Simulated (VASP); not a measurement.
# CdS (Greenockite): GW quasiparticle gap, part 3 of 3

Wanted: how far GW moves the Kohn-Sham levels of CdS (Greenockite). The cell is of the wurtzite type, one of the forms listed for this formula. The start is a cell from a database of measured crystal structures.

VASP 6.6.1, plane waves and PAW; the level of theory is named at each step.

So far, quasiparticle gap on the mesh (eV): step 4 (G0W0, k-mesh 3×3×2) 1.88. Also gap on the k-mesh (eV): step 3 (empty bands, k-mesh 3×3×2) 1.17; step 5 (ground state, k-mesh 3×3×4) 1.17.

The database entry behind the starting cell differs from later determinations by our own check (about 0.35 % long), so it need not match the best structure at ambient conditions.

### 7. G0W0, k-mesh 3×3×4

This step: G0W0 on PBE; plane waves and PAW (Cd_GW, S_GW) (VASP 6.6.1).

The mesh goes to 3×3×4.

File INCAR:

```
SYSTEM = CdS
PREC = Accurate
ENCUT = 300
ISMEAR = 0
SIGMA = 0.01
LREAL = .FALSE.
GGA = PE
NBANDS = 232
ALGO = EVGW0
NELMGW = 1
ENCUTGW = 100
NOMEGA = 48
PRECFOCK = Fast
NBANDSGW = 32
LWAVE = .FALSE.
LCHARG = .FALSE.
```

File POSCAR:

```
CdS
1.0
    4.1500000000      0.0000000000      0.0000000000
   -2.0750000000      3.5940054257      0.0000000000
    0.0000000000      0.0000000000      6.7370000000
Cd S
2 2
Direct
    0.3333333333      0.6666666667      0.0000000000
    0.6666666667      0.3333333333      0.5000000000
    0.3333333333      0.6666666667      0.3750000000
    0.6666666667      0.3333333333      0.8750000000
```

File KPOINTS:

```
Automatic mesh
0
Gamma
3 3 4
0 0 0
```

The projector-augmented-wave data sets are Cd_GW and S_GW (PBE family, release 64).

On the command line:

```bash
mpirun -np 8 vasp_std
```

Log:

```text
[banner, memory and clock lines left out]
running    8 mpi-ranks, on    1 nodes
[...]
[... a notice as in an earlier step ...]

 [... a notice as in an earlier step ...]

 LDA part: xc-table for (Slater+PW92), standard interpolation
 found WAVECAR, reading the header
 POSCAR, INCAR and KPOINTS ok, starting setup
[...]
reading WAVECAR
 the WAVECAR file was read successfully
 initial charge from wavefunction
 available memory per node:     45.90 GB, setting MAXMEM to     47005

 The Fermi energy was updated, please check that it is located mid-gap
 values below the HOMO (VB) or above the LUMO (CB) will cause erroneous energies
 E-fermi :   3.1535

 calculate exact exchange contribution
 the WAVEDER file was read successfully
energies w=
    0.000    0.000    0.496    0.000    0.989    0.000    1.479    0.000
    1.963    0.000    2.440    0.000    2.909    0.000    3.370    0.000
    3.822    0.000    4.266    0.000    4.702    0.000    5.131    0.000
[...]
total number of BLAS operations        903.99 Gflops
NQ=   5    0.3333    0.0000    0.2500,
|.........|.........|.........|.........|.........|.........|.........|.........
 performed       2912000 updates of chi_q(r,r)
 total number of BLAS operations       1250.57 Gflops
NQ=   6    0.3333    0.3333    0.2500,
|.........|.........|.........|.........|.........|.........|.........|.........
 performed       3486000 updates of chi_q(r,r)
 total number of BLAS operations       1489.41 Gflops
NQ=   7    0.0000    0.0000    0.5000,
|.........|.........|.........|.........|.........|.........|.........|.........
 performed       3896000 updates of chi_q(r,r)
 total number of BLAS operations       1639.98 Gflops
NQ=   8    0.3333    0.0000    0.5000,
|.........|.........|.........|.........|.........|.........|.........|.........
 performed       4618000 updates of chi_q(r,r)
 total number of BLAS operations       1935.31 Gflops
NQ=   9    0.3333    0.3333    0.5000,
|.........|.........|.........|.........|.........|.........|.........|.........
 performed       5132000 updates of chi_q(r,r)
 total number of BLAS operations       2149.45 Gflops
 resolving degeneracies of screened two electron integrals

 calculate QP shifts <psi_nk| G(iteration)W_0 |psi_nk>: iteration 1
 entering main loop
```

Elapsed: 63 s, on 8 MPI ranks of Intel Xeon 6975P-C (Granite Rapids), shared host; peak memory 1.7 GiB.

Parts of OUTCAR (step 7):

```text
 QP shifts <psi_nk| G(iteration)W_0 |psi_nk>: iteration 1
 for sc-GW calculations column KS-energies equals QP-energies in previous step
 and V_xc(KS)=  KS-energies - (<T + V_ion + V_H > + <T+V_H+V_ion>^1  + <V_x>^1)
 k-point   1 :       0.0000    0.0000    0.0000
  band No.  KS-energies  QP-energies   sigma(KS)   V_xc(KS)     V^pw_x(r,r')   Z            occupation Imag(sigma)
    ...
     15       1.8111       1.1368     -14.0861     -13.1716     -16.4831       0.7374       2.0000       0.1195
     16       2.5191       1.9855     -14.4082     -13.7003     -16.2213       0.7537       2.0000       0.1016
     17       2.5706       1.9586     -14.6009     -13.7833     -16.8306       0.7485       2.0000       0.1170
     18       2.5706       1.9586     -14.6009     -13.7833     -16.8306       0.7485       2.0000       0.1170
     19       3.7364       3.9340      -9.6122      -9.8636      -6.0976       0.7861       0.0000      -0.0321
     20       5.3258       5.6775      -9.5285      -9.9798      -5.4969       0.7793       0.0000      -0.0451
     21       9.0077       9.4247      -9.1046      -9.6456      -4.8030       0.7710       0.0000      -0.0768
     22       9.0077       9.4247      -9.1046      -9.6456      -4.8030       0.7710       0.0000      -0.0768
    ...

[... 1 part as in an earlier step ...]

[... 2 further parts left out ...]
[key lines of the parts left out:]
E-fermi :   3.1535
```

This step gave:

```
quasiparticle gap on the mesh                 : 1.949 eV
smallest direct quasiparticle gap on the mesh : 1.949 eV
```

The gap is now 1.949 eV, +69 meV against the GW run before. The band edges change places after GW: the least gap now runs from band 16 at Γ to band 19 at Γ, while the states that bound the starting gap (band 17 at Γ, band 19 at Γ) lie 1.975 eV apart. Spin-orbit coupling is left out.

### 8. Summary

This step: GW series: G0W0 on PBE; plane waves and PAW (VASP 6.6.1).

No new run; the numbers come from the runs before.

Cost is wall time times ranks on a shared host, with the step that makes the empty bands. GW runs:

```
level  bands  ENCUTGW (eV)  NOMEGA  k mesh  starting gap (eV)  quasiparticle gap (eV)  direct gap (eV)  cost (core minutes)
 G0W0    232           100      48   3x3x2              1.166                    1.88             1.88                 3.92
 G0W0    232           100      48   3x3x4              1.166                   1.948            1.948                 9.39
```

### 9. What came out

| Item | Value |
| --- | --- |
| G0W0 on PBE, 232 bands, ENCUTGW 100 eV, NOMEGA 48, mesh 3×3×2 | 1.166 → 1.880 eV |
| G0W0 on PBE, 232 bands, ENCUTGW 100 eV, NOMEGA 48, mesh 3×3×4 | 1.166 → 1.949 eV |

In words: G0W0 gives a quasiparticle gap of 1.949 eV on the mesh, 0.78 eV over the PBE gap on the same mesh. On mesh and path the starting valence top lies at Γ and the conduction bottom at Γ, so the starting gap is direct. Both points lie on the GW mesh. Every mesh holds the starting band edges. Bands and response cutoff weren't varied. On a mesh this coarse the value is a test of cost more than a converged gap. In the run G0W0 on PBE with 232 bands, ENCUTGW 100 eV and the 3×3×4 mesh, the band edges change places after GW: the least gap now runs from band 16 at Γ to band 19 at Γ, while the states that bound the starting gap (band 17 at Γ, band 19 at Γ) lie 1.975 eV apart. Its difference to runs where they don't change places compares unlike states. In Cd_GW the d shell is in the valence without all the semicore s and p states of the same shell; those stay frozen in the core, and how far that moves the GW gap wasn't tested here. Spin-orbit coupling is left out; with Cd in the cell it can split or shift band edges, by an amount that depends on which atoms form them and isn't tested here. Not tabulated here, as repeats of values shown or as unfit to read for their mesh, reference level or band range: eps2 curves (empty bands); eps1 curves and static values (empty bands); gaps (empty bands).

[Lines on the potential files, build, host, timing and source positions are cut from VASP's logs without a mark.]

[Logs are printed without paths, hosts, clocks, repeated set-up lines and the standing remarks that a program may print on its own settings, such as how far it seeks lower states.]

[Hosts, paths, dates, database ids (printed as entryN), source tags and the programs' standing remarks are cut or masked in the printed files.]

[Pressures printed for these runs are not shown converged in the cutoff: they can be off by several GPa and have the wrong sign.]

[In band tables of VASP the shares of atoms and orbitals are scaled to a sum of 1 inside the atoms' spheres.]
